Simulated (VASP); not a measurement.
# BaTe: band edges, masses and strain, part 2 of 6

Wanted: where the band edges of BaTe lie, how heavy the carriers are and how strain moves the gap. The start is a computed cell from the Materials Project.

VASP 6.6.1, plane waves and PAW; the level of theory is named at each step.

So far, least gap on mesh and path (eV): step 3 (bands on a dense mesh) 0.667.

## Step 4: Effective masses

Level of this step: LDA; plane waves and PAW (Ba_sv, Te) (VASP).

Masses follow from the curvature at each edge; two step lengths test the parabola and the numerical noise.

File INCAR:

```
SYSTEM = BaTe
PREC = Accurate
ENCUT = 400
EDIFF = 1E-08
NELM = 100
ISMEAR = 0
SIGMA = 0.02
LREAL = .FALSE.
ALGO = Normal
GGA = CA
NBANDS = 14
LORBIT = 11
LWAVE = .FALSE.
LCHARG = .FALSE.
KPAR = 4
```

File POSCAR:

```
BaTe
1.0
    4.2624660000      0.0000000000      0.0000000000
    0.0000000000      4.2624660000      0.0000000000
    0.0000000000      0.0000000000      4.2624660000
Ba Te
1 1
Direct
    0.0000000000      0.0000000000      0.0000000000
    0.5000000000      0.5000000000      0.5000000000
```

File KPOINTS:

```
Automatic mesh
0
Gamma
6 6 6
0 0 0
```

File KPOINTS_OPT:

```
points round the band edges
26
Reciprocal
  0.5000000000   0.5000000000   0.0000000000 1
  0.0000000000   0.0000000000   0.0000000000 1
  0.4945728597   0.5000000000   0.0000000000 1
  0.5054271403   0.5000000000   0.0000000000 1
  0.5000000000   0.4945728597   0.0000000000 1
  0.5000000000   0.5054271403   0.0000000000 1
  0.5000000000   0.5000000000  -0.0054271403 1
  0.5000000000   0.5000000000   0.0054271403 1
  0.4796482240   0.5000000000   0.0000000000 1
  0.5203517760   0.5000000000   0.0000000000 1
  0.5000000000   0.4796482240   0.0000000000 1
  0.5000000000   0.5203517760   0.0000000000 1
  0.5000000000   0.5000000000  -0.0203517760 1
  0.5000000000   0.5000000000   0.0203517760 1
 -0.0054271403   0.0000000000   0.0000000000 1
  0.0054271403   0.0000000000   0.0000000000 1
  0.0000000000  -0.0054271403   0.0000000000 1
  0.0000000000   0.0054271403   0.0000000000 1
  0.0000000000   0.0000000000  -0.0054271403 1
  0.0000000000   0.0000000000   0.0054271403 1
 -0.0203517760   0.0000000000   0.0000000000 1
  0.0203517760   0.0000000000   0.0000000000 1
  0.0000000000  -0.0203517760   0.0000000000 1
  0.0000000000   0.0203517760   0.0000000000 1
  0.0000000000   0.0000000000  -0.0203517760 1
  0.0000000000   0.0000000000   0.0203517760 1
```

PAW data sets: Ba_sv and Te (LDA family, release 64).

Run with:

```
mpirun -np 4 vasp_std
```

Output:

```text
[... set-up lines as in an earlier step ...]
 entering main loop
       N       E                     dE             d eps       ncg     rms          rms(c)
[... 12 cycles as in an earlier step ...]
DAV:  13    -0.931075804851E+01    0.35513E-06   -0.15877E-06   688   0.573E-03    0.261E-03
DAV:  14    -0.931075800221E+01    0.46304E-07   -0.14612E-07   744   0.176E-03    0.980E-04
DAV:  15    -0.931075800156E+01    0.64324E-09   -0.14547E-08   620   0.679E-04
   1 F= -.93107580E+01 E0= -.93107580E+01  d E =-.241164E-27
 Start KPOINTS_OPT (optional k-point list driver)
k-point batch [1-20\26]
       N       E                     dE             ncg
DAV:   1    -0.495600396515E+03   -0.63301E+04      560
DAV:   2    -0.199261467492E+04   -0.14970E+04      766
DAV:   3    -0.207300385809E+04   -0.80389E+02      758
DAV:   4    -0.207455837224E+04   -0.15545E+01      738
DAV:   5    -0.207458874519E+04   -0.30373E-01      774
DAV:   6    -0.207458929116E+04   -0.54597E-03      726
DAV:   7    -0.207458931190E+04   -0.20740E-04      730
DAV:   8    -0.207458931272E+04   -0.82635E-06      578
DAV:   9    -0.207458931276E+04   -0.31338E-07      546
DAV:  10    -0.207458931276E+04   -0.20473E-08      484
k-point batch [21-26\26]
       N       E                     dE             ncg
DAV:   1     0.332399944301E+04   -0.28187E+03      168
DAV:   2     0.284975310802E+04   -0.47425E+03      228
DAV:   3     0.282428278635E+04   -0.25470E+02      206
DAV:   4     0.282373312338E+04   -0.54966E+00      210
DAV:   5     0.282372546069E+04   -0.76627E-02      216
DAV:   6     0.282372542850E+04   -0.32193E-04      204
DAV:   7     0.282372542828E+04   -0.21248E-06      216
DAV:   8     0.282372542828E+04   -0.88266E-09      132
```

The job ended after 10 s (4 MPI ranks of Intel Xeon Platinum 8488C (Sapphire Rapids), shared host; peak memory 0.6 GiB; 38 s of CPU time).

From OUTCAR (step 4):

```text
The static configuration has the point symmetry O_h .

 Found     20 irreducible k-points:

   NELECT =      16.0000    total number of electrons

 E-fermi :   3.7662

 k-point     1 :       0.0000    0.0000    0.0000
  band No.  band energies     occupation
    ...
      4      -9.4734      2.00000
      5      -6.8019      2.00000
      6       3.2424      2.00000
      7       3.2424      2.00000
      8       3.2424      2.00000
      9       4.2792      0.00000
     10       4.2792      0.00000
     11       5.7554      0.00000
     12       8.1058      0.00000
     13       8.1058      0.00000
    ...

 k-point     2 :       0.1667    0.0000    0.0000
  band No.  band energies     occupation
    ...
      4      -9.4606      2.00000
      5      -6.6098      2.00000
      6       2.0316      2.00000
      7       3.1124      2.00000
      8       3.1124      2.00000
      9       4.4294      0.00000
     10       5.1245      0.00000
     11       6.8139      0.00000
     12       8.1928      0.00000
     13       8.2151      0.00000
    ...

  Total       -1.3775650     -1.3775650     -1.3775650      0.0000000      0.0000000     -0.0000000
  in kB      -28.4996739    -28.4996739    -28.4996739      0.0000000      0.0000000     -0.0000000
  external PRESSURE =     -28.4996739 kB  Pullay stress =       0.0000000 kB

  FREE ENERGIE OF THE ION-ELECTRON SYSTEM (eV)
  ---------------------------------------------------
  free  energy   TOTEN  =        -9.3107580016 eV

  energy  without entropy=       -9.3107580016  energy(sigma->0) =       -9.31075800

[... 10 parts as in an earlier step ...]

[... 5 further parts left out ...]
```

This step gave:

| Property | Result |
| --- | --- |
| SCF cycles | 15 |
| bands | 14 |
| irreducible k-points | 20 |
| free energy (TOTEN) | -9.311 eV |
| Fermi energy | 3.766 eV |
| pressure | -2.850 GPa |

Central differences; holes have negative curvature. Effective masses along the Cartesian axes:

```csv
edge,band from the gap,direction,step (Å⁻¹),mass (electron masses)
VBM,-1,x,0.008,-0.6083
VBM,-1,y,0.008,-0.6083
VBM,-1,z,0.008,-0.1215
VBM,-1,x,0.03,-0.6106
VBM,-1,y,0.03,-0.6106
VBM,-1,z,0.03,-0.123
CBM,1,x,0.008,1.48
CBM,2,x,0.008,0.1347
CBM,1,y,0.008,1.48
CBM,2,y,0.008,0.1347
CBM,1,z,0.008,1.48
CBM,2,z,0.008,0.1347
CBM,1,x,0.03,1.481
CBM,2,x,0.03,0.139
CBM,1,y,0.03,1.481
CBM,2,y,0.03,0.139
CBM,1,z,0.03,1.481
CBM,2,z,0.03,0.139
```

The run ends at a pressure of -2.85 GPa.

## Step 5: Bands with spin-orbit coupling

This step: LDA, spin-orbit coupling; plane waves and PAW (Ba_sv, Te) (VASP 6.6.1).

Spin-orbit coupling can split and shift the band edges, more so for heavy elements, so the bands are solved again with spinors.

File INCAR:

```
SYSTEM = BaTe
PREC = Accurate
ENCUT = 400
EDIFF = 1E-06
NELM = 100
ISMEAR = 0
SIGMA = 0.02
LREAL = .FALSE.
ALGO = Normal
GGA = CA
LNONCOLLINEAR = .TRUE.
MAGMOM = 0 0 0 0 0 0
NBANDS = 28
GGA_COMPAT = .FALSE.
LASPH = .TRUE.
LSORBIT = .TRUE.
LORBIT = 11
LWAVE = .FALSE.
LCHARG = .FALSE.
KPAR = 4
ISIF = 2
```

POSCAR is that of step 4.

KPOINTS is that of step 4.

File KPOINTS_OPT:

```
Line mode
16
Line-mode
Reciprocal
  0.00000000   0.00000000   0.00000000 GAMMA
  0.00000000   0.50000000   0.00000000 X

  0.00000000   0.50000000   0.00000000 X
  0.50000000   0.50000000   0.00000000 M

  0.50000000   0.50000000   0.00000000 M
  0.00000000   0.00000000   0.00000000 GAMMA

  0.00000000   0.00000000   0.00000000 GAMMA
  0.50000000   0.50000000   0.50000000 R

  0.50000000   0.50000000   0.50000000 R
  0.00000000   0.50000000   0.00000000 X

  0.50000000   0.50000000   0.00000000 M
  0.50000000   0.50000000   0.50000000 R
```

Run with:

```
mpirun -np 4 vasp_ncl
```

Output:

```text
[... set-up lines as in an earlier step ...]
 entering main loop
       N       E                     dE             d eps       ncg     rms          rms(c)
DAV:   1     0.801405817716E+02    0.80141E+02   -0.54135E+03  1120   0.784E+02
DAV:   2    -0.417772781245E+01   -0.84318E+02   -0.79620E+02  1492   0.166E+02
DAV:   3    -0.959681490999E+01   -0.54191E+01   -0.53684E+01  1536   0.432E+01
DAV:   4    -0.977115922239E+01   -0.17434E+00   -0.17398E+00  1692   0.696E+00
DAV:   5    -0.977262275988E+01   -0.14635E-02   -0.14634E-02  1436   0.622E-01    0.448E+00
DAV:   6    -0.963643748942E+01    0.13619E+00   -0.11925E-01  1396   0.207E+00    0.279E+00
DAV:   7    -0.961661623015E+01    0.19821E-01   -0.81360E-02  1524   0.148E+00    0.177E+00
DAV:   8    -0.961670825868E+01   -0.92029E-04   -0.10539E-02  1552   0.501E-01    0.488E-01
DAV:   9    -0.961612623827E+01    0.58202E-03   -0.17921E-03  1324   0.232E-01    0.798E-02
DAV:  10    -0.961618687673E+01   -0.60638E-04   -0.23146E-04  1280   0.848E-02    0.489E-02
DAV:  11    -0.961620286638E+01   -0.15990E-04   -0.92874E-06  1416   0.183E-02    0.204E-02
DAV:  12    -0.961620695205E+01   -0.40857E-05   -0.24253E-06  1256   0.990E-03    0.791E-03
DAV:  13    -0.961620721570E+01   -0.26365E-06   -0.11887E-07   788   0.224E-03
   1 F= -.96162072E+01 E0= -.96162072E+01  d E =-.174222E-43  mag=     0.0000     0.0000    -0.0000
 Start KPOINTS_OPT (optional k-point list driver)
k-point batch [1-20\96]
       N       E                     dE             ncg
DAV:   1    -0.204291680698E+03   -0.30500E+04     1120
DAV:   2    -0.196680274038E+04   -0.17625E+04     1376
DAV:   3    -0.209474631049E+04   -0.12794E+03     1652
DAV:   4    -0.209979055348E+04   -0.50442E+01     1680
DAV:   5    -0.209983053653E+04   -0.39983E-01     1476
DAV:   6    -0.209983145467E+04   -0.91814E-03     1620
DAV:   7    -0.209983146429E+04   -0.96159E-05     1428
DAV:   8    -0.209983146459E+04   -0.30719E-06     1108
[...]
k-point batch [81-96\96]
       N       E                     dE             ncg
DAV:   1     0.658177503218E+03   -0.80137E+04      896
DAV:   2    -0.568588075706E+03   -0.12268E+04     1308
DAV:   3    -0.632850668512E+03   -0.64263E+02     1072
DAV:   4    -0.634407888798E+03   -0.15572E+01     1384
DAV:   5    -0.634417213720E+03   -0.93249E-02     1124
DAV:   6    -0.634417454100E+03   -0.24038E-03     1364
DAV:   7    -0.634417458992E+03   -0.48925E-05      984
DAV:   8    -0.634417459252E+03   -0.25946E-06      812
```

Wall time 84 s (4 MPI ranks); peak memory 1.1 GiB.

OUTCAR, selected parts (step 5):

```text
   k-points           NKPTS =     20   k-points in BZ     NKDIM =     20   number of bands    NBANDS=     28

   NELECT =      16.0000    total number of electrons

 E-fermi :   3.8434

 k-point     1 :       0.0000    0.0000    0.0000
  band No.  band energies     occupation
    ...
     12       2.6357      1.00000
     13       3.5333      1.00000
     14       3.5333      1.00000
     15       3.5333      1.00000
     16       3.5333      1.00000
     17       4.2758      0.00000
     18       4.2758      0.00000
     19       4.2758      0.00000
     20       4.2758      0.00000
     21       5.7559      0.00000
    ...

  Total       -1.3675709     -1.3675709     -1.3675709      0.0000000      0.0000000      0.0000000
  in kB      -28.2929117    -28.2929117    -28.2929117      0.0000000      0.0000000      0.0000000
  external PRESSURE =     -28.2929117 kB  Pullay stress =       0.0000000 kB

  FREE ENERGIE OF THE ION-ELECTRON SYSTEM (eV)
  ---------------------------------------------------
  free  energy   TOTEN  =        -9.6162072157 eV

  energy  without entropy=       -9.6162072157  energy(sigma->0) =       -9.61620722

 Spin-Orbit-Coupling matrix elements
 Ion:    1  E_soc:     -0.4131521
 Ion:    2  E_soc:     -0.2010276

 magnetization (x)
# of ion       s       p       d       tot
------------------------------------------
    1       -0.000   0.000   0.000  -0.000
    2        0.000   0.000   0.000   0.000
--------------------------------------------------
tot         -0.000   0.000   0.000  -0.000

 magnetization (y)
# of ion       s       p       d       tot
------------------------------------------
    1        0.000   0.000   0.000   0.000
    2        0.000   0.000   0.000   0.000
--------------------------------------------------
tot          0.000   0.000   0.000   0.000

 magnetization (z)
# of ion       s       p       d       tot
------------------------------------------
    1        0.000   0.000   0.000   0.000
    2       -0.000   0.000  -0.000  -0.000
--------------------------------------------------
tot          0.000   0.000  -0.000   0.000

[... 8 parts as in an earlier step ...]

[... 9 further parts left out ...]
```

LASPH is switched on together with spin-orbit coupling, so the change from the scalar run holds both.

Numbers from this step:

```yaml
scf_cycles: 13
bands: 28
free_energy_toten: -9.616 eV
fermi_energy: 3.843 eV
pressure: -2.829 GPa
least_gap_on_mesh_and_path: 0.6241 eV
least_direct_gap_on_mesh_and_path: 0.7425 eV
least_direct_gap_at_k: 0, 0, 0
```

The spin moment in the PAW sphere vanishes on all atoms.

On-site spin-orbit energy by atom:

```csv
atom,on-site spin-orbit energy (eV)
Ba1,-0.413
Te2,-0.201
```

The electronic bands at the labelled points (eV, zero at the valence-band top; v1 is the highest filled band, c1 the lowest empty one):

```csv
point,v4,v3,v2,v1,c1,c2,c3,c4
Γ,-0.12,-0.12,-0.12,-0.12,0.62,0.62,0.62,0.62
0.53 of the way,-0.92,-0.92,-0.45,-0.45,0.98,0.98,2.36,2.36
X,-1.14,-1.14,-0.70,-0.70,1.39,1.39,4.77,4.77
0.47 of the way,-1.58,-1.58,-0.56,-0.56,1.58,1.58,3.27,3.27
M,-1.96,-1.96,0.00,0.00,0.80,0.80,2.39,2.39
0.47 of the way,-1.67,-1.67,-0.54,-0.54,1.65,1.65,2.89,2.89
Γ,-0.12,-0.12,-0.12,-0.12,0.62,0.62,0.62,0.62
0.47 of the way,-1.68,-1.68,-1.55,-1.55,2.38,2.38,2.48,2.48
R,-2.80,-2.80,-2.80,-2.80,4.21,4.21,4.81,4.81
0.47 of the way,-2.21,-2.21,-1.36,-1.36,2.37,2.37,2.63,2.63
X,-1.14,-1.14,-0.70,-0.70,1.39,1.39,4.77,4.77
jump to M,-1.96,-1.96,0.00,0.00,0.80,0.80,2.39,2.39
0.47 of the way,-2.38,-2.38,-1.69,-1.69,1.95,1.95,3.40,3.40
R,-2.80,-2.80,-2.80,-2.80,4.21,4.21,4.81,4.81
```

Of the projections kept (Ba, Te), the largest for each band there; the rest of the weight can lie on other orbitals:

```csv
point,v4,v3,v2,v1,c1,c2,c3,c4
Γ,Te 0.94,Te 0.94,Te 0.94,Te 0.94,Ba 0.95,Ba 0.95,Ba 0.95,Ba 0.95
X,Te 0.82,Te 0.82,Te 0.79,Te 0.79,Ba 1.00,Ba 1.00,Ba 0.76,Ba 0.76
M,Te 0.85,Te 0.85,Te 1.00,Te 1.00,Ba 0.93,Ba 0.93,Ba 0.77,Ba 0.77
Γ,Te 0.94,Te 0.94,Te 0.94,Te 0.94,Ba 0.95,Ba 0.95,Ba 0.95,Ba 0.95
R,Te 0.74,Te 0.74,Te 0.74,Te 0.74,Ba 0.68,Ba 0.68,Ba 0.66,Ba 0.66
X,Te 0.82,Te 0.82,Te 0.79,Te 0.79,Ba 1.00,Ba 1.00,Ba 0.76,Ba 0.76
```

## Step 6: Effective masses with spin-orbit coupling

The masses are taken again with the coupling, at the edges of the step before.

Edit INCAR of step 5 so:

```diff
@@ -3,3 +3,3 @@
 ENCUT = 400
-EDIFF = 1E-06
+EDIFF = 1E-08
 NELM = 100
@@ -20,2 +20 @@
 KPAR = 4
-ISIF = 2
```

POSCAR is that of step 5.

KPOINTS is that of step 5.

File KPOINTS_OPT:

```
points round the band edges
26
Reciprocal
  0.5000000000   0.5000000000   0.0000000000 1
  0.0000000000   0.0000000000   0.0000000000 1
  0.4945728597   0.5000000000   0.0000000000 1
  0.5054271403   0.5000000000   0.0000000000 1
  0.5000000000   0.4945728597   0.0000000000 1
  0.5000000000   0.5054271403   0.0000000000 1
  0.5000000000   0.5000000000  -0.0054271403 1
  0.5000000000   0.5000000000   0.0054271403 1
  0.4796482240   0.5000000000   0.0000000000 1
  0.5203517760   0.5000000000   0.0000000000 1
  0.5000000000   0.4796482240   0.0000000000 1
  0.5000000000   0.5203517760   0.0000000000 1
  0.5000000000   0.5000000000  -0.0203517760 1
  0.5000000000   0.5000000000   0.0203517760 1
 -0.0054271403   0.0000000000   0.0000000000 1
  0.0054271403   0.0000000000   0.0000000000 1
  0.0000000000  -0.0054271403   0.0000000000 1
  0.0000000000   0.0054271403   0.0000000000 1
  0.0000000000   0.0000000000  -0.0054271403 1
  0.0000000000   0.0000000000   0.0054271403 1
 -0.0203517760   0.0000000000   0.0000000000 1
  0.0203517760   0.0000000000   0.0000000000 1
  0.0000000000  -0.0203517760   0.0000000000 1
  0.0000000000   0.0203517760   0.0000000000 1
  0.0000000000   0.0000000000  -0.0203517760 1
  0.0000000000   0.0000000000   0.0203517760 1
```

Run with:

```
mpirun -np 4 vasp_ncl
```

Output:

```text
[... set-up lines as in an earlier step ...]
 entering main loop
       N       E                     dE             d eps       ncg     rms          rms(c)
[... 11 cycles as in an earlier step ...]
DAV:  12    -0.961620695210E+01   -0.40857E-05   -0.24258E-06  1280   0.990E-03    0.791E-03
DAV:  13    -0.961620721728E+01   -0.26518E-06   -0.13386E-07  1476   0.223E-03    0.134E-03
DAV:  14    -0.961620722503E+01   -0.77446E-08   -0.26541E-08  1204   0.914E-04
   1 F= -.96162072E+01 E0= -.96162072E+01  d E =-.184164E-43  mag=    -0.0000    -0.0000     0.0000
 Start KPOINTS_OPT (optional k-point list driver)
k-point batch [1-20\26]
       N       E                     dE             ncg
DAV:   1    -0.365495788709E+03   -0.59604E+04     1120
DAV:   2    -0.196805749106E+04   -0.16026E+04     1564
DAV:   3    -0.207640810296E+04   -0.10835E+03     1440
DAV:   4    -0.207973475931E+04   -0.33267E+01     1588
DAV:   5    -0.207976297358E+04   -0.28214E-01     1300
DAV:   6    -0.207976362753E+04   -0.65395E-03     1508
DAV:   7    -0.207976364334E+04   -0.15815E-04     1316
DAV:   8    -0.207976364402E+04   -0.67888E-06     1256
DAV:   9    -0.207976364405E+04   -0.31119E-07      972
DAV:  10    -0.207976364406E+04   -0.23570E-08      740
k-point batch [21-26\26]
       N       E                     dE             ncg
DAV:   1     0.329148499939E+04   -0.85597E+02      336
DAV:   2     0.278170771071E+04   -0.50978E+03      444
DAV:   3     0.274345610657E+04   -0.38252E+02      480
DAV:   4     0.274151977929E+04   -0.19363E+01      452
DAV:   5     0.274151161032E+04   -0.81690E-02      380
DAV:   6     0.274151146604E+04   -0.14428E-03      408
DAV:   7     0.274151146313E+04   -0.29111E-05      380
DAV:   8     0.274151146303E+04   -0.10420E-06      376
DAV:   9     0.274151146302E+04   -0.42387E-08      328
```

It took 41 s on 4 MPI ranks; peak memory 1.1 GiB; 2.7 min of CPU time.

OUTCAR, selected parts (step 6):

```text
   NELECT =      16.0000    total number of electrons

 E-fermi :   3.8435

 k-point     1 :       0.0000    0.0000    0.0000
  band No.  band energies     occupation
    ...
     12       2.6357      1.00000
     13       3.5333      1.00000
     14       3.5333      1.00000
     15       3.5333      1.00000
     16       3.5333      1.00000
     17       4.2758      0.00000
     18       4.2758      0.00000
     19       4.2758      0.00000
     20       4.2758      0.00000
     21       5.7560      0.00000
    ...

  Total       -1.3683036     -1.3683036     -1.3683036     -0.0000000     -0.0000000      0.0000000
  in kB      -28.3080712    -28.3080712    -28.3080712     -0.0000000     -0.0000000      0.0000000
  external PRESSURE =     -28.3080712 kB  Pullay stress =       0.0000000 kB

  FREE ENERGIE OF THE ION-ELECTRON SYSTEM (eV)
  ---------------------------------------------------
  free  energy   TOTEN  =        -9.6162072250 eV

  energy  without entropy=       -9.6162072250  energy(sigma->0) =       -9.61620723

 Spin-Orbit-Coupling matrix elements
 Ion:    1  E_soc:     -0.4131523
 Ion:    2  E_soc:     -0.2010266

 magnetization (x)
# of ion       s       p       d       tot
------------------------------------------
    1        0.000  -0.000   0.000   0.000
    2       -0.000   0.000  -0.000  -0.000
--------------------------------------------------
tot          0.000  -0.000  -0.000   0.000

 magnetization (y)
# of ion       s       p       d       tot
------------------------------------------
    1       -0.000   0.000   0.000  -0.000
    2       -0.000   0.000   0.000  -0.000
--------------------------------------------------
tot         -0.000   0.000   0.000  -0.000

 magnetization (z)
# of ion       s       p       d       tot
------------------------------------------
    1       -0.000   0.000   0.000  -0.000
    2        0.000   0.000   0.000   0.000
--------------------------------------------------
tot         -0.000   0.000   0.000  -0.000

[... 10 parts as in an earlier step ...]

[... 8 further parts left out ...]
```

This step gave:

- SCF cycles: 14
- Fermi energy: 3.844 eV
- pressure: -2.831 GPa

The spin moment in the PAW sphere vanishes on all atoms.

On-site spin-orbit energy by atom:

```csv
atom,on-site spin-orbit energy (eV)
Ba1,-0.413
Te2,-0.201
```

Central differences; holes have negative curvature. Effective masses along the Cartesian axes:

```csv
edge,band from the gap,direction,step (Å⁻¹),mass (electron masses)
VBM,-1,x,0.008,-0.5736
VBM,-2,x,0.008,-0.5736
VBM,-1,y,0.008,-0.5736
VBM,-2,y,0.008,-0.5736
VBM,-1,z,0.008,-0.1212
VBM,-2,z,0.008,-0.1212
VBM,-1,x,0.03,-0.5765
VBM,-2,x,0.03,-0.5765
VBM,-1,y,0.03,-0.5765
VBM,-2,y,0.03,-0.5765
VBM,-1,z,0.03,-0.1227
VBM,-2,z,0.03,-0.1227
CBM,1,x,0.008,1.48
CBM,2,x,0.008,1.48
CBM,3,x,0.008,0.1224
CBM,4,x,0.008,0.1224
CBM,1,y,0.008,1.48
CBM,2,y,0.008,1.48
CBM,3,y,0.008,0.1224
CBM,4,y,0.008,0.1224
CBM,1,z,0.008,1.48
CBM,2,z,0.008,1.48
CBM,3,z,0.008,0.1224
CBM,4,z,0.008,0.1224
CBM,1,x,0.03,1.481
CBM,2,x,0.03,1.481
CBM,3,x,0.03,0.1275
CBM,4,x,0.03,0.1275
CBM,1,y,0.03,1.481
CBM,2,y,0.03,1.481
CBM,3,y,0.03,0.1275
CBM,4,y,0.03,0.1275
CBM,1,z,0.03,1.481
CBM,2,z,0.03,1.481
CBM,3,z,0.03,0.1275
CBM,4,z,0.03,0.1275
```

(Part 2 of 6 ends here.)

[Lines on the potential files, build, host, timing and source positions are cut from VASP's logs without a mark.]

[Logs are printed without paths, hosts, clocks, repeated set-up lines and the standing remarks that a program may print on its own settings, such as how far it seeks lower states.]

[Hosts, paths, dates, database ids (printed as entryN), source tags and the programs' standing remarks are cut or masked in the printed files.]

[In band tables of VASP the shares of atoms and orbitals are scaled to a sum of 1 inside the atoms' spheres.]
